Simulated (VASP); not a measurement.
# WN2: band edges, masses and strain, part 8 of 11

Wanted: where the band edges of WN2 lie, how heavy the carriers are and how strain moves the gap. The start is a computed cell from the Materials Project.

VASP 6.6.1, plane waves and PAW; the level of theory is named at each step.

So far. Step 12 (Bands of the strained cell, strain hydrostatic 0.5 %): On this path the gap is indirect, 1.11 eV, with the valence top at H and the conduction bottom between H and A. The least direct gap is 1.40 eV.

### Step 16. Bands of the strained cell, strain along x 0.5 %

Level of this step: LDA; plane waves and PAW (W, N) (VASP).

File INCAR:

```
SYSTEM = WN2
PREC = Accurate
ENCUT = 520
EDIFF = 1E-06
NELM = 100
ISMEAR = 0
SIGMA = 0.02
LREAL = .FALSE.
ALGO = Normal
GGA = CA
NBANDS = 21
LASPH = .TRUE.
LORBIT = 11
LWAVE = .FALSE.
LCHARG = .FALSE.
KPAR = 4
ISIF = 2
```

File POSCAR:

```
WN2
1.0
    2.9309941123      0.0000000000      0.0000000000
   -1.4654970561      2.5256869250      0.0000000000
    0.0000000000      0.0000000000      3.9011090000
W N
1 2
Direct
    0.6665526135      0.3331052260      0.5000000000
    0.0000570267      0.0001140535      0.8184229785
    0.0000570267      0.0001140535      0.1815770215
```

File KPOINTS:

```
Automatic mesh
0
Gamma
10 10 8
0 0 0
```

File KPOINTS_OPT:

```
Line mode
16
Line-mode
Reciprocal
  0.00000000   0.00000000   0.00000000 GAMMA
  0.66833750  -0.33416875   0.00000000 X

  0.66833750  -0.33416875   0.00000000 X
  0.50000000   0.00000000   0.00000000 S

  0.50000000   0.00000000   0.00000000 S
  0.50000000   0.00000000   0.50000000 R

  0.50000000   0.00000000   0.50000000 R
  0.66833750  -0.33416875   0.50000000 A

  0.66833750  -0.33416875   0.50000000 A
  0.00000000   0.00000000   0.50000000 Z

  0.00000000   0.00000000   0.50000000 Z
  0.00000000   0.00000000   0.00000000 GAMMA

  0.00000000   0.00000000   0.00000000 GAMMA
  0.00000000   0.50000000   0.00000000 Y

  0.00000000   0.50000000   0.00000000 Y
  0.33166250   0.33416875   0.00000000 X1

  0.33166250   0.33416875   0.00000000 X1
  0.33166250   0.33416875   0.50000000 A1

  0.33166250   0.33416875   0.50000000 A1
  0.00000000   0.50000000   0.50000000 T

  0.00000000   0.50000000   0.50000000 T
  0.00000000   0.50000000   0.00000000 Y

  0.00000000   0.00000000   0.50000000 Z
  0.00000000   0.50000000   0.50000000 T
```

PAW data sets: W and N (LDA family, release 64).

Launch:

```sh
$ mpirun -np 4 vasp_std
```

What it wrote:

```text
[... set-up lines as in an earlier step ...]
 entering main loop
       N       E                     dE             d eps       ncg     rms          rms(c)
DAV:   1     0.408960473091E+02    0.40896E+02   -0.73198E+03  6510   0.712E+02
DAV:   2    -0.350204659475E+02   -0.75917E+02   -0.69664E+02  8023   0.180E+02
DAV:   3    -0.374424720969E+02   -0.24220E+01   -0.23901E+01  7673   0.283E+01
DAV:   4    -0.374488978471E+02   -0.64258E-02   -0.64247E-02  7255   0.167E+00
[...]
DAV:  10    -0.339772297072E+02    0.40374E-03   -0.11784E-03  7438   0.202E-01    0.560E-02
DAV:  11    -0.339772268075E+02    0.28997E-05   -0.61289E-05  7336   0.483E-02    0.482E-02
DAV:  12    -0.339772269033E+02   -0.95779E-07   -0.48490E-06  7375   0.146E-02
   1 F= -.33977227E+02 E0= -.33977227E+02  d E =-.981635E-53
 Start KPOINTS_OPT (optional k-point list driver)
k-point batch [1-155\192]
       N       E                     dE             ncg
DAV:   1     0.117998982534E+05   -0.76583E+05     6510
DAV:   2     0.173616361395E+03   -0.11626E+05     7936
DAV:   3    -0.191745662090E+03   -0.36536E+03     7605
DAV:   4    -0.192817002912E+03   -0.10713E+01     7372
DAV:   5    -0.192821120349E+03   -0.41174E-02     7597
DAV:   6    -0.192821145945E+03   -0.25596E-04     7299
DAV:   7    -0.192821146231E+03   -0.28527E-06     6337
k-point batch [156-192\192]
       N       E                     dE             ncg
DAV:   1     0.699461340501E+05   -0.19498E+05     1554
DAV:   2     0.672024031315E+05   -0.27437E+04     1882
DAV:   3     0.671194831779E+05   -0.82920E+02     1849
DAV:   4     0.671192425518E+05   -0.24063E+00     1744
DAV:   5     0.671192416515E+05   -0.90030E-03     1804
DAV:   6     0.671192416463E+05   -0.52065E-05     1717
DAV:   7     0.671192416462E+05   -0.62850E-07     1518
```

Wall time 34 s (4 MPI ranks of Intel Xeon Platinum 8488C (Sapphire Rapids), shared host); peak memory 1 GiB.

OUTCAR, selected parts (step 16):

```text
  Total       -2.5848985     -2.2315915     -2.3857576     -0.0000000      0.0000000      0.0000000
  in kB     -143.4073914   -123.8062957   -132.3592651     -0.0000000      0.0000000      0.0000000
  external PRESSURE =    -133.1909841 kB  Pullay stress =       0.0000000 kB

 POSITION                                       TOTAL-FORCE (eV/Angst)
 -----------------------------------------------------------------------------------
      1.46550      0.84132      1.95055         0.000000      0.000473      0.000000
     -0.00000      0.00029      3.19276        -0.000000     -0.000237      0.000803
     -0.00000      0.00029      0.70835        -0.000000     -0.000237     -0.000803
 -----------------------------------------------------------------------------------
    total drift:                                0.000000     -0.000034      0.000000

  FREE ENERGIE OF THE ION-ELECTRON SYSTEM (eV)
  ---------------------------------------------------
  free  energy   TOTEN  =       -33.9772269033 eV

  energy  without entropy=      -33.9772269033  energy(sigma->0) =      -33.97722690

[... 2 parts as in an earlier step ...]

[... 1 further part left out ...]
[key lines of the parts left out:]
E-fermi :   7.9014
```

Electronic bands along the path, in eV, zero at the valence-band top; v1 is the highest filled band, c1 the lowest empty one:

```
          point     v4     v3     v2     v1    c1    c2    c3    c4
              Γ  -6.04  -2.10  -2.08  -1.20  1.26  1.33  3.62  4.23
0.53 of the way  -5.55  -4.18  -2.47  -1.76  2.03  2.64  4.40  6.51
              X  -7.07  -5.94  -1.42  -0.74  1.22  4.61  4.70  7.86
0.47 of the way  -6.02  -5.36  -1.90  -1.41  2.00  4.21  4.85  7.60
              S  -4.95  -3.88  -3.07  -2.28  3.07  3.26  5.32  7.22
0.47 of the way  -5.96  -3.73  -2.39  -2.19  3.32  3.39  4.87  6.17
              R  -6.45  -5.50  -1.94  -1.04  3.69  3.76  4.15  4.55
0.53 of the way  -6.07  -4.96  -2.41  -0.60  1.90  3.08  4.34  4.93
              A  -6.13  -3.73  -3.64   0.00  1.65  1.79  4.27  5.51
0.47 of the way  -5.61  -5.48  -2.48  -1.53  1.87  3.57  4.11  4.19
              Z  -4.98  -4.41  -4.34  -3.19  2.38  2.41  4.56  4.61
0.47 of the way  -5.66  -3.28  -3.24  -1.82  2.15  2.19  3.97  4.22
              Γ  -6.04  -2.10  -2.08  -1.20  1.26  1.33  3.62  4.23
0.47 of the way  -5.51  -3.06  -2.42  -2.26  1.71  2.05  4.36  5.72
              Y  -4.99  -3.93  -3.08  -2.25  3.09  3.27  5.33  7.23
0.53 of the way  -6.02  -5.37  -1.89  -1.45  2.02  4.22  4.87  7.61
             X1  -7.07  -5.94  -1.42  -0.74  1.22  4.61  4.70  7.86
0.47 of the way  -7.40  -4.56  -1.89  -1.02  1.46  3.02  5.41  6.26
             A1  -6.13  -3.73  -3.64   0.00  1.65  1.79  4.27  5.51
0.47 of the way  -6.08  -4.95  -2.40  -0.61  1.94  3.09  4.35  4.89
              T  -6.44  -5.47  -1.92  -1.05  3.73  3.74  4.13  4.55
0.53 of the way  -6.01  -3.72  -2.42  -2.17  3.36  3.36  4.88  6.17
              Y  -4.99  -3.93  -3.08  -2.25  3.09  3.27  5.33  7.23
      jump to Z  -4.98  -4.41  -4.34  -3.19  2.38  2.41  4.56  4.61
0.47 of the way  -5.72  -5.48  -3.10  -2.08  2.75  3.11  3.51  4.19
              T  -6.44  -5.47  -1.92  -1.05  3.73  3.74  4.13  4.55
```

Of the projections kept (W, N), the largest for each band there; the rest of the weight can lie on other orbitals:

```
point      v4      v3      v2      v1      c1      c2      c3      c4
    Γ  N 0.51  W 0.54  W 0.54  W 0.83  W 0.70  W 0.70  N 0.59  W 0.61
    X  N 0.70  W 0.66  W 0.89  N 0.77  W 0.91  W 0.78  W 0.82  W 0.50
    S  N 0.84  W 0.61  N 0.61  W 0.87  W 0.87  W 0.99  W 0.62  W 0.55
    R  N 0.81  W 0.63  W 0.81  N 0.68  W 0.89  W 0.91  W 0.67  W 0.78
    A  N 0.79  W 0.50  W 0.70  W 0.61  W 0.67  W 0.96  W 0.77  W 0.74
    Z  N 0.72  W 0.73  W 0.73  W 0.85  W 0.87  W 0.87  N 0.57  N 0.57
```

The path shows an indirect gap of 1.16 eV (valence top at A, conduction bottom between A and Z). The least direct gap is 1.46 eV.

### Step 17. Strained cell, atoms relaxed

INCAR: that of step 16 with these lines changed.

```diff
@@ -10,3 +10,3 @@
 GGA = CA
-NBANDS = 21
+NBANDS = 14
 LASPH = .TRUE.
@@ -16,2 +16,5 @@
 KPAR = 4
+IBRION = 2
+NSW = 30
 ISIF = 2
+EDIFFG = -0.003
```

File POSCAR:

```
WN2
1.0
    2.9164120520      0.0000000000      0.0000000000
   -1.4582060260      2.5130584904      0.0000000000
    0.0000000000      0.0000000000      3.9011090000
W N
1 2
Direct
    0.6666666670      0.3333333330      0.5000000000
    0.0000000000      0.0000000000      0.8186871554
    0.0000000000      0.0000000000      0.1813128446
```

KPOINTS is that of step 16.

Launch:

```sh
$ mpirun -np 4 vasp_std
```

What it wrote:

```text
[... set-up lines as in an earlier step ...]
 entering main loop
       N       E                     dE             d eps       ncg     rms          rms(c)
DAV:   1     0.482156513118E+02    0.48216E+02   -0.79383E+03  4340   0.107E+03
DAV:   2    -0.340709110172E+02   -0.82287E+02   -0.75201E+02  5704   0.239E+02
DAV:   3    -0.374239727282E+02   -0.33531E+01   -0.33091E+01  5330   0.461E+01
DAV:   4    -0.374484588042E+02   -0.24486E-01   -0.24467E-01  5116   0.415E+00
[...]
DAV:  10    -0.339973797595E+02    0.32611E-03   -0.15080E-03  5450   0.302E-01    0.699E-02
DAV:  11    -0.339973792745E+02    0.48498E-06   -0.54971E-05  5216   0.584E-02    0.507E-02
DAV:  12    -0.339973798706E+02   -0.59610E-06   -0.66057E-06  5588   0.214E-02
   1 F= -.33997380E+02 E0= -.33997380E+02  d E =-.339974E+02
[... from here on, the cycles between the ionic steps are left out ...]
   2 F= -.33997251E+02 E0= -.33997251E+02  d E =0.128990E-03
   3 F= -.33997451E+02 E0= -.33997451E+02  d E =-.710330E-04
   4 F= -.33997451E+02 E0= -.33997451E+02  d E =-.709588E-04
   5 F= -.33997451E+02 E0= -.33997451E+02  d E =-.203662E-06
   6 F= -.33997451E+02 E0= -.33997451E+02  d E =-.664568E-06
[...]
reached required accuracy - stopping structural energy minimisation
```

It took 37 s on 4 MPI ranks; peak memory 0.72 GiB.

From OUTCAR (step 17):

```text
  Total       -1.8892547     -1.5269949     -2.0091948      0.0000000      0.0000000      0.0000000
  in kB     -105.8672233    -85.5674519   -112.5882471      0.0000000      0.0000000      0.0000000
  external PRESSURE =    -101.3409741 kB  Pullay stress =       0.0000000 kB

 POSITION                                       TOTAL-FORCE (eV/Angst)
 -----------------------------------------------------------------------------------
      1.45821      0.83707      1.95055        -0.000000      0.000579      0.000000
      0.00000      0.00031      3.19482         0.000000     -0.000289     -0.001469
      0.00000      0.00031      0.70629         0.000000     -0.000289      0.001469
 -----------------------------------------------------------------------------------
    total drift:                                0.000000     -0.000267      0.000000

  FREE ENERGIE OF THE ION-ELECTRON SYSTEM (eV)
  ---------------------------------------------------
  free  energy   TOTEN  =       -33.9974514939 eV

  energy  without entropy=      -33.9974514939  energy(sigma->0) =      -33.99745149

[... 2 parts as in an earlier step ...]

[... 2 further parts left out ...]
[key lines of the parts left out:]
E-fermi :   7.9278
```

### Step 18. Bands of the strained cell

INCAR: that of step 17 with these lines changed.

```diff
@@ -10,3 +10,3 @@
 GGA = CA
-NBANDS = 14
+NBANDS = 21
 LASPH = .TRUE.
@@ -16,5 +16,2 @@
 KPAR = 4
-IBRION = 2
-NSW = 30
 ISIF = 2
-EDIFFG = -0.003
```

File POSCAR:

```
WN2
1.0
    2.9164120520      0.0000000000      0.0000000000
   -1.4582060260      2.5130584904      0.0000000000
    0.0000000000      0.0000000000      3.9011090000
W N
1 2
Direct
    0.6665431213      0.3330862415      0.5000000000
    0.0000617729      0.0001235457      0.8189518164
    0.0000617729      0.0001235457      0.1810481836
```

KPOINTS is that of step 17.

File KPOINTS_OPT:

```
Line mode
16
Line-mode
Reciprocal
  0.00000000   0.00000000   0.00000000 GAMMA
  0.66834592  -0.33417296   0.00000000 X

  0.66834592  -0.33417296   0.00000000 X
  0.50000000   0.00000000   0.00000000 S

  0.50000000   0.00000000   0.00000000 S
  0.50000000   0.00000000   0.50000000 R

  0.50000000   0.00000000   0.50000000 R
  0.66834592  -0.33417296   0.50000000 A

  0.66834592  -0.33417296   0.50000000 A
  0.00000000   0.00000000   0.50000000 Z

  0.00000000   0.00000000   0.50000000 Z
  0.00000000   0.00000000   0.00000000 GAMMA

  0.00000000   0.00000000   0.00000000 GAMMA
  0.00000000   0.50000000   0.00000000 Y

  0.00000000   0.50000000   0.00000000 Y
  0.33165408   0.33417296   0.00000000 X1

  0.33165408   0.33417296   0.00000000 X1
  0.33165408   0.33417296   0.50000000 A1

  0.33165408   0.33417296   0.50000000 A1
  0.00000000   0.50000000   0.50000000 T

  0.00000000   0.50000000   0.50000000 T
  0.00000000   0.50000000   0.00000000 Y

  0.00000000   0.00000000   0.50000000 Z
  0.00000000   0.50000000   0.50000000 T
```

Launch:

```sh
$ mpirun -np 4 vasp_std
```

What it wrote:

```text
[... set-up lines as in an earlier step ...]
 entering main loop
       N       E                     dE             d eps       ncg     rms          rms(c)
DAV:   1     0.420722986385E+02    0.42072E+02   -0.73797E+03  6510   0.715E+02
DAV:   2    -0.349887637019E+02   -0.77061E+02   -0.70821E+02  7795   0.182E+02
DAV:   3    -0.374440677117E+02   -0.24553E+01   -0.24227E+01  7711   0.287E+01
DAV:   4    -0.374505111074E+02   -0.64434E-02   -0.64426E-02  7273   0.168E+00
[...]
DAV:  10    -0.339974540779E+02    0.40403E-03   -0.11744E-03  7463   0.202E-01    0.583E-02
DAV:  11    -0.339974514135E+02    0.26644E-05   -0.59930E-05  7300   0.478E-02    0.517E-02
DAV:  12    -0.339974514625E+02   -0.48998E-07   -0.47561E-06  7383   0.146E-02
   1 F= -.33997451E+02 E0= -.33997451E+02  d E =-.186862E-48
 Start KPOINTS_OPT (optional k-point list driver)
k-point batch [1-155\192]
       N       E                     dE             ncg
DAV:   1     0.119074380301E+05   -0.77887E+05     6510
DAV:   2     0.360370295166E+03   -0.11547E+05     7913
DAV:   3     0.171027531483E+01   -0.35866E+03     7586
DAV:   4     0.690043875277E+00   -0.10202E+01     7351
DAV:   5     0.686180277057E+00   -0.38636E-02     7567
DAV:   6     0.686156875986E+00   -0.23401E-04     7317
DAV:   7     0.686156627271E+00   -0.24871E-06     6317
k-point batch [156-192\192]
       N       E                     dE             ncg
DAV:   1     0.704641322569E+05   -0.20316E+05     1554
DAV:   2     0.676808775323E+05   -0.27833E+04     1868
DAV:   3     0.675928071081E+05   -0.88070E+02     1869
DAV:   4     0.675925416207E+05   -0.26549E+00     1739
DAV:   5     0.675925407019E+05   -0.91877E-03     1789
DAV:   6     0.675925406967E+05   -0.51575E-05     1707
DAV:   7     0.675925406967E+05   -0.61729E-07     1490
```

Run time: 35 s. Hardware: 4 MPI ranks; peak memory 0.98 GiB.

From OUTCAR (step 18):

```text
  Total       -1.8895132     -1.5269353     -2.0114277      0.0000000      0.0000000      0.0000000
  in kB     -105.8817082    -85.5641143   -112.7133693      0.0000000      0.0000000      0.0000000
  external PRESSURE =    -101.3863973 kB  Pullay stress =       0.0000000 kB

 POSITION                                       TOTAL-FORCE (eV/Angst)
 -----------------------------------------------------------------------------------
      1.45821      0.83707      1.95055         0.000000      0.000580      0.000000
      0.00000      0.00031      3.19482        -0.000000     -0.000290     -0.001782
      0.00000      0.00031      0.70629        -0.000000     -0.000290      0.001782
 -----------------------------------------------------------------------------------
    total drift:                               -0.000000     -0.000129      0.000000

  FREE ENERGIE OF THE ION-ELECTRON SYSTEM (eV)
  ---------------------------------------------------
  free  energy   TOTEN  =       -33.9974514625 eV

  energy  without entropy=      -33.9974514625  energy(sigma->0) =      -33.99745146

[... 2 parts as in an earlier step ...]

[... 1 further part left out ...]
[key lines of the parts left out:]
E-fermi :   8.0279
```

Electronic bands along the path, in eV, zero at the valence-band top; v1 is the highest filled band, c1 the lowest empty one:

```
          point     v4     v3     v2     v1    c1    c2    c3    c4
              Γ  -6.08  -2.11  -2.09  -1.26  1.22  1.30  3.67  4.26
0.47 of the way  -5.56  -3.83  -2.47  -1.92  1.84  2.38  4.36  6.19
              X  -7.15  -6.03  -1.45  -0.76  1.27  4.68  4.74  7.91
0.47 of the way  -6.07  -5.44  -1.94  -1.43  2.05  4.27  4.92  7.66
              S  -4.99  -3.92  -3.12  -2.34  3.14  3.33  5.37  7.28
0.53 of the way  -6.15  -3.98  -2.23  -2.14  3.43  3.52  4.81  5.96
              R  -6.54  -5.56  -2.03  -1.02  3.76  3.84  4.18  4.58
0.47 of the way  -6.16  -5.14  -2.35  -0.71  2.15  3.31  4.37  4.85
              A  -6.20  -3.77  -3.69   0.00  1.64  1.83  4.25  5.61
0.47 of the way  -5.67  -5.54  -2.48  -1.60  1.86  3.60  4.15  4.23
              Z  -5.02  -4.44  -4.37  -3.29  2.40  2.43  4.56  4.61
0.47 of the way  -5.70  -3.30  -3.26  -1.91  2.14  2.19  4.03  4.23
              Γ  -6.08  -2.11  -2.09  -1.26  1.22  1.30  3.67  4.26
0.47 of the way  -5.54  -3.09  -2.46  -2.32  1.71  2.04  4.40  5.77
              Y  -5.02  -3.97  -3.14  -2.30  3.15  3.34  5.38  7.29
0.47 of the way  -5.87  -5.27  -2.01  -1.68  2.23  4.16  5.00  7.60
             X1  -7.15  -6.03  -1.45  -0.76  1.27  4.68  4.74  7.91
0.47 of the way  -7.47  -4.62  -1.93  -1.04  1.50  3.02  5.49  6.28
             A1  -6.20  -3.77  -3.69   0.00  1.64  1.83  4.25  5.61
0.47 of the way  -6.15  -5.01  -2.45  -0.63  1.96  3.15  4.34  4.96
              T  -6.53  -5.53  -2.00  -1.04  3.80  3.82  4.15  4.57
0.53 of the way  -6.06  -3.77  -2.44  -2.24  3.43  3.44  4.92  6.22
              Y  -5.02  -3.97  -3.14  -2.30  3.15  3.34  5.38  7.29
      jump to Z  -5.02  -4.44  -4.37  -3.29  2.40  2.43  4.56  4.61
0.47 of the way  -5.79  -5.53  -3.11  -2.16  2.75  3.14  3.53  4.20
              T  -6.53  -5.53  -2.00  -1.04  3.80  3.82  4.15  4.57
```

Of the projections kept (W, N), the largest for each band there; the rest of the weight can lie on other orbitals:

```
point      v4      v3      v2      v1      c1      c2      c3      c4
    Γ  N 0.51  W 0.54  W 0.54  W 0.82  W 0.70  W 0.70  N 0.59  W 0.62
    X  N 0.70  W 0.66  W 0.89  N 0.76  W 0.91  W 0.77  W 0.82  W 0.50
    S  N 0.85  W 0.61  N 0.61  W 0.87  W 0.87  W 0.99  W 0.62  W 0.55
    R  N 0.80  W 0.63  W 0.81  N 0.69  W 0.90  W 0.90  W 0.67  W 0.78
    A  N 0.79  W 0.51  W 0.70  W 0.60  W 0.67  W 0.96  W 0.77  W 0.74
    Z  N 0.73  W 0.73  W 0.73  W 0.86  W 0.87  W 0.87  N 0.58  N 0.57
```

On this path the gap is indirect, 1.16 eV, with the valence top at A and the conduction bottom between A and Z. The least direct gap is 1.47 eV.

### Step 19. Strained cell, atoms relaxed

INCAR: that of step 18 with these lines changed.

```diff
@@ -10,3 +10,3 @@
 GGA = CA
-NBANDS = 21
+NBANDS = 14
 LASPH = .TRUE.
@@ -16,2 +16,5 @@
 KPAR = 4
+IBRION = 2
+NSW = 30
 ISIF = 2
+EDIFFG = -0.003
```

File POSCAR:

```
WN2
1.0
    2.9164120520      0.0000000000      0.0000000000
   -1.4582060260      2.5383153596      0.0000000000
    0.0000000000      0.0000000000      3.9011090000
W N
1 2
Direct
    0.6666666670      0.3333333330      0.5000000000
    0.0000000000      0.0000000000      0.8186871554
    0.0000000000      0.0000000000      0.1813128446
```

KPOINTS is that of step 18.

Launch:

```sh
$ mpirun -np 4 vasp_std
```

What it wrote:

```text
[... set-up lines as in an earlier step ...]
 entering main loop
       N       E                     dE             d eps       ncg     rms          rms(c)
DAV:   1     0.467485082221E+02    0.46749E+02   -0.78138E+03  4340   0.107E+03
DAV:   2    -0.340481448797E+02   -0.80797E+02   -0.74062E+02  5662   0.238E+02
DAV:   3    -0.374247243414E+02   -0.33766E+01   -0.33320E+01  5414   0.461E+01
DAV:   4    -0.374503526940E+02   -0.25628E-01   -0.25611E-01  5066   0.420E+00
[...]
DAV:  10    -0.339771574874E+02    0.32670E-03   -0.15062E-03  5510   0.299E-01    0.658E-02
DAV:  11    -0.339771570481E+02    0.43926E-06   -0.55860E-05  5114   0.592E-02    0.476E-02
DAV:  12    -0.339771577154E+02   -0.66724E-06   -0.68821E-06  5648   0.217E-02
   1 F= -.33977158E+02 E0= -.33977158E+02  d E =-.339772E+02
[... from here on, the cycles between the ionic steps are left out ...]
   2 F= -.33977017E+02 E0= -.33977017E+02  d E =0.140675E-03
   3 F= -.33977224E+02 E0= -.33977224E+02  d E =-.664112E-04
   4 F= -.33977224E+02 E0= -.33977224E+02  d E =-.663499E-04
   5 F= -.33977224E+02 E0= -.33977224E+02  d E =-.420690E-06
   6 F= -.33977225E+02 E0= -.33977225E+02  d E =-.878364E-06
[...]
reached required accuracy - stopping structural energy minimisation
```

Wall time 41 s (4 MPI ranks); peak memory 0.74 GiB; 2.6 min of CPU time.

From OUTCAR (step 19):

```text
  Total       -2.2303417     -2.5865518     -2.3839223      0.0000000      0.0000000      0.0000000
  in kB     -123.7369578   -143.4991133   -132.2574440      0.0000000      0.0000000      0.0000000
  external PRESSURE =    -133.1645050 kB  Pullay stress =       0.0000000 kB

 POSITION                                       TOTAL-FORCE (eV/Angst)
 -----------------------------------------------------------------------------------
      1.45821      0.84666      1.95055         0.000000     -0.000468      0.000000
      1.45821      2.53804      3.19276         0.000000      0.000234      0.001368
      1.45821      2.53804      0.70835         0.000000      0.000234     -0.001368
 -----------------------------------------------------------------------------------
    total drift:                                0.000000      0.000155     -0.000000

  FREE ENERGIE OF THE ION-ELECTRON SYSTEM (eV)
  ---------------------------------------------------
  free  energy   TOTEN  =       -33.9772249436 eV

  energy  without entropy=      -33.9772249436  energy(sigma->0) =      -33.97722494

[... 2 parts as in an earlier step ...]

[... 2 further parts left out ...]
[key lines of the parts left out:]
E-fermi :   7.8575
```

(Part 8 of 11 ends here.)

[Lines on the potential files, build, host, timing and source positions are cut from VASP's logs without a mark.]

[Logs are printed without paths, hosts, clocks, repeated set-up lines and the standing remarks that a program may print on its own settings, such as how far it seeks lower states.]

[Hosts, paths, dates, database ids (printed as entryN), source tags and the programs' standing remarks are cut or masked in the printed files.]

[In band tables of VASP the shares of atoms and orbitals are scaled to a sum of 1 inside the atoms' spheres.]
